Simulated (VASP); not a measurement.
# LaHg2 (P-3m1) in VASP: a series of runs, part 2 of 2

VASP 6.6.1. The steps go on from the part before.

**4. Electric field gradients, PBEsol (26.96 Å³/atom)**

Input file INCAR:

```
PREC = Accurate
ENCUT = 520
EDIFF = 1E-8
ISMEAR = -1
SIGMA = 0.03
LREAL = False
LASPH = True
NELM = 80
ALGO = Normal
ISIF = 2
LWAVE = False
LCHARG = False
GGA = PS
LEFG = True
NBANDS = 24
```

Input file KPOINTS:

```
Automatic mesh
0
Gamma
  10 10 11
```

Input file POSCAR:

```
LaHg2
1.0
    5.0252723966      0.0000000000      0.0000000000
   -2.5126361983      4.3520135563      0.0000000000
    0.0000000000      0.0000000000      3.6980318239
La Hg
1 2
Direct
    0.0000000000      0.0000000000      0.0000000000
    0.3333333333      0.6666666667      0.4500000000
    0.6666666667      0.3333333333      0.5500000000
```

Potentials or basis: VASP PAW PBE potentials, release 64 (La, Hg).

Run with:

```console
$ cat potpaw_PBE.64/La/POTCAR potpaw_PBE.64/Hg/POTCAR > POTCAR
$ mpirun -np 1 vasp_std > vasp.out
```

OUTCAR:

```text
PREC = Accurate
   ENCUT = 520
   EDIFF = 1E-8
   ISMEAR = -1
   LREAL = False
   LASPH = True
   NELM = 80
   ISIF = 2
   GGA = PS

 ion  position               nearest neighbor table
   1  0.000  0.000  0.000-   2 3.34   3 3.34   2 3.34   3 3.34   3 3.34   2 3.34   3 3.54   2 3.54
                             2 3.54   3 3.54   3 3.54   2 3.54
   2  0.333  0.667  0.450-   3 2.92   3 2.92   3 2.92   1 3.34   1 3.34   1 3.34   1 3.54   1 3.54
                             1 3.54
   3  0.667  0.333  0.550-   2 2.92   2 2.92   2 2.92   1 3.34   1 3.34   1 3.34   1 3.54   1 3.54
                             1 3.54

  LATTYP: Found a hexagonal cell.
 ALAT       =     5.0252723966
 C/A-ratio  =     0.7358868400

  Lattice vectors:

 A1 = (   5.0252723966,   0.0000000000,   0.0000000000)
 A2 = (  -2.5126361983,   4.3520135563,   0.0000000000)
 A3 = (   0.0000000000,   0.0000000000,   3.6980318239)

Analysis of symmetry for initial positions (statically):
=====================================================================
 Subroutine PRICEL returns:
 Original cell was already a primitive cell.

 Routine SETGRP: Setting up the symmetry group for a
 hexagonal supercell.

 Subroutine GETGRP returns: Found 12 space group operations
 (whereof 12 operations were pure point group operations)
 out of a pool of 24 trial point group operations.

The static configuration has the point symmetry D_3d.

Analysis of symmetry for dynamics (positions and initial velocities):
=====================================================================
 Subroutine PRICEL returns:
 Original cell was already a primitive cell.

 Routine SETGRP: Setting up the symmetry group for a
 hexagonal supercell.

 Subroutine GETGRP returns: Found 12 space group operations
 (whereof 12 operations were pure point group operations)
 out of a pool of 24 trial point group operations.

The dynamic configuration has the point symmetry D_3d.

 Subroutine INISYM returns: Found 12 space group operations
 (whereof 12 operations are pure point group operations),
 and found     1 'primitive' translations

----------------------------------------------------------------------------------------

                                     Primitive cell

  volume of cell :      80.8762

  direct lattice vectors                    reciprocal lattice vectors
     5.025272397  0.000000000  0.000000000     0.198994188  0.114889348  0.000000000
    -2.512636198  4.352013556  0.000000000     0.000000000  0.229778696  0.000000000
     0.000000000  0.000000000  3.698031824     0.000000000  0.000000000  0.270414114

  length of vectors
     5.025272397  5.025272397  3.698031824     0.229778696  0.229778696  0.270414114

  position of ions in fractional coordinates (direct lattice)
     0.000000000  0.000000000  0.000000000
     0.333333333  0.666666667  0.450000000
     0.666666667  0.333333333  0.550000000

  ion indices of the primitive-cell ions
   primitive index   ion index
                 1           1
                 2           2
                 3           3
[... 76 lines left out ...]
   IBRION =     -1    ionic relax: 0-MD 1-quasi-New 2-CG
   NFREE  =      0    steps in history (QN), initial steepest desc. (CG)
   ISIF   =      2    stress and relaxation
   ISYM   =      2    0-nonsym 1-usesym 2-fastsym
   POTIM  = 0.5000    time-step for ionic-motion
   TEBEG  =    0.0;   TEEND  =   0.0 temperature during run
   PSTRESS=    0.0 pullay stress
   NELECT =      35.0000    total number of electrons
   NUPDOWN=      -1.0000    fix difference up-down
   EMIN   =  10.00;   EMAX   =-10.00  energy-range for DOS
   EFERMI =   0.00;   METHOD = LEGACY
   ISMEAR =    -1;   SIGMA  =   0.03  broadening in eV -4-tet -1-fermi 0-gaus
   EFERMI_NEDOS =   21; number of points for ismear=-14 and -15
   IALGO  =     38    algorithm
   IMIX   =      4    mixing-type and parameters
     AMIX     =   0.40;   BMIX     =  1.00
     AMIX_MAG =   1.60;   BMIX_MAG =  1.00
  volume/ion in A,a.u.               =      26.96       181.93
  Fermi-wavevector in a.u.,A,eV,Ry     =   1.238295  2.340038 20.862817  1.533374
  Thomas-Fermi vector in A             =   2.372826
   LORBIT       =      0    0 simple, 1 ext, 2 COOP (PROOUT), +10 PAW based schemes
   GGA     = PS    functional components
   LHFCALC =     F    Hartree Fock is set to
   AEXX    =    0.0000 exact exchange contribution
   IVDW    =     0    specifies the selected vdW correction
   LEPSILON=     F    determine dielectric tensor
   LRPA    =     F    only Hartree local field effects (RPA)
 non-spin polarized calculation
  energy-cutoff  :      520.00
  volume of cell :       80.88
 maximum number of plane-waves:      2208
 NGX is ok and might be reduce to    40
   NGX = 19   NGY = 19   NGZ = 13

 number of electron      34.9999998 magnetization

 Free energy of the ion-electron system (eV)
  ---------------------------------------------------
  ext. energy  EPLUGINS =         0.00000000
  ---------------------------------------------------
  free energy    TOTEN  =        -8.14048001 eV

  energy without entropy =       -8.13273685  energy(sigma->0) =       -8.13660843

 E-fermi :   5.4045     XC(G=0): -10.6351

 val. band max:        5.3990484718   @ k =   0.1000   0.1000   0.0909
 cond. band min:       5.4132493723   @ k =   0.1000   0.1000   0.2727
 fundamental gap:      0.0142009005
 Fermi energy:         5.4045079697

 k-point     1 :       0.0000    0.0000    0.0000
  band No.  band energies     occupation
      1     -27.7125      2.00000
      2     -11.4142      2.00000
      3     -11.4142      2.00000
      4     -11.0066      2.00000
      5      -2.8456      2.00000
      6      -2.0899      2.00000
[... 637 lines left out ...]
     23       7.1404      0.00000
     24       7.1779      0.00000

 [... further k-points ...]
[... 5 lines left out ...]
  --------------------------------------------------------------------------------------
  -------------------------------------------------------------------------------------
  Total       -1.3797511     -1.3797511     -1.5798382      0.0000000      0.0000000      0.0000000
  in kB      -27.3332218    -27.3332218    -31.2969997      0.0000000      0.0000000      0.0000000
  external PRESSURE =     -28.6544811 kB  Pullay stress =       0.0000000 kB

 VOLUME and BASIS-vectors are now :
 -----------------------------------------------------------------------------
  energy-cutoff  :      520.00
  volume of cell :       80.88
      direct lattice vectors                 reciprocal lattice vectors
     5.025272397  0.000000000  0.000000000     0.198994188  0.114889348  0.000000000
    -2.512636198  4.352013556  0.000000000     0.000000000  0.229778696  0.000000000
     0.000000000  0.000000000  3.698031824     0.000000000  0.000000000  0.270414114

 POSITION                                       TOTAL-FORCE (eV/Angst)
 -----------------------------------------------------------------------------------
      0.00000      0.00000      0.00000        -0.000000      0.000000      0.000000
     -0.00000      2.90134      1.66411         0.000000     -0.000000      0.255110
      2.51264      1.45067      2.03392        -0.000000      0.000000     -0.255110
 -----------------------------------------------------------------------------------
    total drift:                                0.000000     -0.000000      0.000000

  FREE ENERGIE OF THE ION-ELECTRON SYSTEM (eV)
  ---------------------------------------------------
  free  energy   TOTEN  =        -8.1404800134 eV

  energy  without entropy=       -8.1327368543  energy(sigma->0) =       -8.13660843

 Electric field gradients (V/A^2)
---------------------------------------------------------------------
 ion       V_xx      V_yy      V_zz      V_xy      V_xz      V_yz
---------------------------------------------------------------------
   1     -32.980   -32.980    65.960     0.000     0.000    -0.000
   2    -128.644  -128.645   257.289    -0.000    -0.000     0.000
   3    -128.644  -128.645   257.289    -0.000    -0.000     0.000
---------------------------------------------------------------------

 Electric field gradients after diagonalization (V/A^2)
 (convention: |V_zz| > |V_xx| > |V_yy|)
----------------------------------------------------------------------
 ion       V_xx      V_yy      V_zz     asymmetry (V_yy - V_xx)/ V_zz
----------------------------------------------------------------------
   1     -32.980   -32.980    65.960       0.000
   2    -128.645  -128.644   257.289       0.000
   3    -128.645  -128.644   257.289       0.000
----------------------------------------------------------------------

           NMR quadrupolar parameters

 Cq : quadrupolar parameter    Cq=e*Q*V_zz/h
 eta: asymmetry parameters     (V_yy - V_xx)/ V_zz
 Q  : nuclear electric quadrupole moment in mb (millibarn)
----------------------------------------------------------------------
 ion       Cq(MHz)       eta       Q (mb)
----------------------------------------------------------------------
   1       0.159       0.000       1.000
   2       0.622       0.000       1.000
   3       0.622       0.000       1.000
----------------------------------------------------------------------
```

OSZICAR:

```text
N       E                     dE             d eps       ncg     rms          rms(c)
DAV:   1     0.310919417469E+03    0.31092E+03   -0.14566E+04  6200   0.203E+03
DAV:   2     0.368687332049E+02   -0.27405E+03   -0.24108E+03  7080   0.332E+02
DAV:   3    -0.572466542667E+01   -0.42593E+02   -0.41190E+02  8232   0.137E+02
DAV:   4    -0.901190424845E+01   -0.32872E+01   -0.30735E+01 10064   0.323E+01
[... 10 lines left out ...]
DAV:  15    -0.814048005848E+01   -0.50247E-06   -0.10133E-05  9648   0.224E-02    0.233E-03
DAV:  16    -0.814048011555E+01   -0.57068E-07   -0.12229E-06  9152   0.585E-03    0.856E-04
DAV:  17    -0.814048005870E+01    0.56854E-07   -0.82705E-08  8880   0.210E-03    0.743E-04
DAV:  18    -0.814048001426E+01    0.44434E-07   -0.88774E-08  7952   0.171E-03    0.120E-04
DAV:  19    -0.814048001343E+01    0.83583E-09   -0.31165E-09  4952   0.536E-04
   1 F= -.81404800E+01 E0= -.81366084E+01  d E =-.774316E-02
```

Wall time 4.1 min (1 thread of AMD EPYC 7R13 (Zen 3), shared host); peak memory 0.37 GiB.

Results:

* Free energy: -8.1405 eV
* Pressure: -2.9 GPa
* Largest force: 0.255 eV/Å
* Band gap on the k mesh: zero (an odd number of electrons rules out a gap without spin polarisation)
* Largest electric field gradient by atom: La +66.0; Hg +257.3 V/Å²

Forces in eV/Å, atoms in the order of the input:
```
La   0.000  0.000  0.000
Hg   0.000  0.000  0.255
Hg   0.000  0.000 -0.255
```

Stress tensor (GPa, compression positive):
```
-2.73  0.00  0.00
 0.00 -2.73  0.00
 0.00  0.00 -3.13
```

Levels at points of the mesh, in eV from the Fermi level:
| k point | band 14 | band 15 | band 16 | band 17 | band 18 | band 19 | band 20 | band 21 |
| --- | --- | --- | --- | --- | --- | --- | --- | --- |
| (0.00, 0.00, 0.00) | -6.67 | -6.67 | -0.93 | -0.93 | -0.59 | -0.19 | 1.51 | 1.51 |
| (0.50, 0.00, 0.00) | -6.51 | -5.16 | -5.09 | -0.48 | -0.03 | 1.50 | 1.57 | 1.69 |

Electric field gradients, principal values (V/Å²):
```tsv
atom	least	middle	greatest (by size)
1 La	-32.980	-32.980	65.960
2 Hg	-128.644	-128.645	257.289
3 Hg	-128.644	-128.645	257.289
```

Caveat: without QUAD_EFG the Cq values of the log hold for a quadrupole moment of 1 mb, not for the nuclei; the PAW data sets were made with another functional, which shifts forces and pressure a little; spin-orbit coupling is left out, which moves the levels of the heavy elements.

**5. Electric field gradients, PBEsol**

This run uses another cell than the first one, of 25.92 Å³/atom.

Input file INCAR:

```
SYSTEM = LaHg2
PREC = Accurate ; ENCUT = 520
EDIFF = 1E-8 ; ISMEAR = -1
SIGMA = 0.03 ; LREAL = .FALSE.
LASPH = .TRUE. ; NELM = 100
ALGO = Normal ; ISIF = 2
LWAVE = .FALSE. ; LCHARG = .FALSE.
GGA = PS ; LEFG = .TRUE.
NBANDS = 24
```

Input file KPOINTS:

```
Automatic mesh
0
G
  10 10 11
  0 0 0
```

Input file POSCAR:

```
LaHg2
1.0
    4.9600017309      0.0000000000      0.0000000000
   -2.4800008654      4.2954875017      0.0000000000
    0.0000000000      0.0000000000      3.6500000000
La Hg
1 2
Direct
    0.0000000000      0.0000000000      0.0000000000
    0.3333333333      0.6666666667      0.4500000000
    0.6666666667      0.3333333333      0.5500000000
```

Potentials or basis: VASP PAW PBE potentials, release 64 (La, Hg).

Run with:

```console
$ cat potpaw_PBE.64/La/POTCAR potpaw_PBE.64/Hg/POTCAR > POTCAR
$ mpirun -np 1 vasp_std > vasp.out
```

OUTCAR:

```text
SYSTEM = LaHg2
   PREC = Accurate
   ENCUT = 520
   EDIFF = 1E-8
   ISMEAR = -1
   LREAL = .FALSE.
   LASPH = .TRUE.
   NELM = 100
   ISIF = 2
   GGA = PS

 ion  position               nearest neighbor table
   1  0.000  0.000  0.000-   2 3.30   3 3.30   2 3.30   3 3.30   3 3.30   2 3.30   3 3.50   2 3.50
                             2 3.50   3 3.50   3 3.50   2 3.50
   2  0.333  0.667  0.450-   3 2.89   3 2.89   3 2.89   1 3.30   1 3.30   1 3.30   1 3.50   1 3.50
                             1 3.50
   3  0.667  0.333  0.550-   2 2.89   2 2.89   2 2.89   1 3.30   1 3.30   1 3.30   1 3.50   1 3.50
                             1 3.50

  LATTYP: Found a hexagonal cell.
 ALAT       =     4.9600017309
 C/A-ratio  =     0.7358868400

  Lattice vectors:

 A1 = (   4.9600017309,   0.0000000000,   0.0000000000)
 A2 = (  -2.4800008654,   4.2954875017,   0.0000000000)
 A3 = (   0.0000000000,   0.0000000000,   3.6500000000)

Analysis of symmetry for initial positions (statically):
=====================================================================
 Subroutine PRICEL returns:
 Original cell was already a primitive cell.

 Routine SETGRP: Setting up the symmetry group for a
 hexagonal supercell.

 Subroutine GETGRP returns: Found 12 space group operations
 (whereof 12 operations were pure point group operations)
 out of a pool of 24 trial point group operations.

The static configuration has the point symmetry D_3d.

Analysis of symmetry for dynamics (positions and initial velocities):
=====================================================================
 Subroutine PRICEL returns:
 Original cell was already a primitive cell.

 Routine SETGRP: Setting up the symmetry group for a
 hexagonal supercell.

[... 162 lines left out ...]
  band No.  band energies     occupation
      1     -27.2624      2.00000
      2     -10.9902      2.00000
      3     -10.9902      2.00000
      4     -10.5361      2.00000
      5      -2.7038      2.00000
      6      -1.9029      2.00000
[... 637 lines left out ...]
     23       7.5938      0.00000
     24       7.6509      0.00000

 [... further k-points ...]
[... 5 lines left out ...]
  --------------------------------------------------------------------------------------
  -------------------------------------------------------------------------------------
  Total       -0.0278475     -0.0278475     -0.7564956     -0.0000000      0.0000000      0.0000000
  in kB       -0.5737319     -0.5737319    -15.5858266     -0.0000000      0.0000000      0.0000000
  external PRESSURE =      -5.5777635 kB  Pullay stress =       0.0000000 kB

 VOLUME and BASIS-vectors are now :
 -----------------------------------------------------------------------------
  energy-cutoff  :      520.00
  volume of cell :       77.77
      direct lattice vectors                 reciprocal lattice vectors
     4.960001731  0.000000000  0.000000000     0.201612833  0.116401223  0.000000000
    -2.480000865  4.295487502  0.000000000     0.000000000  0.232802447  0.000000000
     0.000000000  0.000000000  3.650000000     0.000000000  0.000000000  0.273972603

 POSITION                                       TOTAL-FORCE (eV/Angst)
 -----------------------------------------------------------------------------------
      0.00000      0.00000      0.00000        -0.000000      0.000000      0.000000
     -0.00000      2.86366      1.64250         0.000000     -0.000000      0.277281
      2.48000      1.43183      2.00750        -0.000000      0.000000     -0.277281
 -----------------------------------------------------------------------------------
    total drift:                                0.000000     -0.000000      0.000000

  FREE ENERGIE OF THE ION-ELECTRON SYSTEM (eV)
  ---------------------------------------------------
  free  energy   TOTEN  =        -8.1734406382 eV

  energy  without entropy=       -8.1660256746  energy(sigma->0) =       -8.16973316

 Electric field gradients (V/A^2)
---------------------------------------------------------------------
 ion       V_xx      V_yy      V_zz      V_xy      V_xz      V_yz
---------------------------------------------------------------------
   1     -39.813   -39.813    79.626     0.000     0.000    -0.000
   2    -136.371  -136.370   272.741     0.000     0.000    -0.000
   3    -136.371  -136.370   272.741     0.000     0.000    -0.000
---------------------------------------------------------------------

 Electric field gradients after diagonalization (V/A^2)
 (convention: |V_zz| > |V_xx| > |V_yy|)
----------------------------------------------------------------------
 ion       V_xx      V_yy      V_zz     asymmetry (V_yy - V_xx)/ V_zz
----------------------------------------------------------------------
   1     -39.814   -39.813    79.626       0.000
   2    -136.371  -136.370   272.741       0.000
   3    -136.371  -136.370   272.741       0.000
----------------------------------------------------------------------

           NMR quadrupolar parameters

 Cq : quadrupolar parameter    Cq=e*Q*V_zz/h
 eta: asymmetry parameters     (V_yy - V_xx)/ V_zz
 Q  : nuclear electric quadrupole moment in mb (millibarn)
----------------------------------------------------------------------
 ion       Cq(MHz)       eta       Q (mb)
----------------------------------------------------------------------
   1       0.193       0.000       1.000
   2       0.659       0.000       1.000
   3       0.659       0.000       1.000
----------------------------------------------------------------------
```

OSZICAR:

```text
N       E                     dE             d eps       ncg     rms          rms(c)
DAV:   1     0.308324841650E+03    0.30832E+03   -0.14612E+04  6288   0.206E+03
DAV:   2     0.353794397700E+02   -0.27295E+03   -0.23992E+03  7080   0.333E+02
[... 10 lines left out ...]
DAV:  13    -0.817343374892E+01   -0.44427E-04   -0.41202E-04 10280   0.989E-02    0.114E-02
DAV:  14    -0.817344037804E+01   -0.66291E-05   -0.10905E-04  8824   0.496E-02    0.296E-03
DAV:  15    -0.817344071569E+01   -0.33765E-06   -0.70108E-06  9576   0.186E-02    0.168E-03
DAV:  16    -0.817344069999E+01    0.15697E-07   -0.94569E-07  9848   0.497E-03    0.466E-04
DAV:  17    -0.817344067486E+01    0.25130E-07   -0.11461E-07  7936   0.221E-03    0.587E-04
DAV:  18    -0.817344063195E+01    0.42919E-07   -0.57798E-08  7512   0.156E-03    0.866E-05
DAV:  19    -0.817344063820E+01   -0.62587E-08   -0.11175E-08  6088   0.751E-04
   1 F= -.81734406E+01 E0= -.81697332E+01  d E =-.741496E-02
```

Wall time 4.2 min (1 thread of Intel Xeon Platinum 8375C at 2.90GHz (Ice Lake), shared host); peak memory 0.39 GiB.

What came out:

| Property | Result |
| --- | --- |
| Free energy | -8.1734 eV |
| Pressure | -0.6 GPa |
| Largest force | 0.277 eV/Å |
| Band gap on the k mesh | zero (an odd number of electrons rules out a gap without spin polarisation) |
| Largest electric field gradient by atom | La +79.6; Hg +272.7 V/Å² |

Forces on the atoms (eV/Å):
```
La   0.000  0.000  0.000
Hg   0.000  0.000  0.277
Hg   0.000  0.000 -0.277
```

Stress tensor (GPa, compression positive):
```
-0.06  0.00  0.00
 0.00 -0.06  0.00
 0.00  0.00 -1.56
```

Electric field gradients, principal values (V/Å²):
```csv
atom,least,middle,greatest (by size)
1 La,-39.813,-39.814,79.626
2 Hg,-136.370,-136.371,272.741
3 Hg,-136.370,-136.371,272.741
```

Caveat: without QUAD_EFG the Cq values of the log hold for a quadrupole moment of 1 mb, not for the nuclei; the PAW data sets were made with another functional, which shifts forces and pressure a little; spin-orbit coupling is left out, which moves the levels of the heavy elements.

**6. Overview**

```tsv
cell	gap on the mesh (eV)	pressure (GPa)	largest force (eV/Å)
a = 5.059, b = 5.059, c = 3.650 Å, angles 90.0, 90.0, 120.0°, 3 atoms	none	-3.2	0.26
a = 5.025, b = 5.025, c = 3.698 Å, angles 90.0, 90.0, 120.0°, 3 atoms	none	-2.9	0.26
a = 4.960, b = 4.960, c = 3.650 Å, angles 90.0, 90.0, 120.0°, 3 atoms	none	-0.6	0.28
```

Alike in all rows: task electric field gradients; level PBEsol; potentials or basis VASP PAW PBE potentials, release 64 (La, Hg); no spin polarisation; k mesh 10 × 10 × 11; cutoff (eV) 520; smearing fermi-dirac 0.03 eV.

Caveats: the PAW data sets were made with another functional, which shifts forces and pressure a little; spin-orbit coupling is left out, which moves the levels of the heavy elements; the cell stands under tension (at least some runs).

Absolute energies hang on the potentials; compare differences alone.
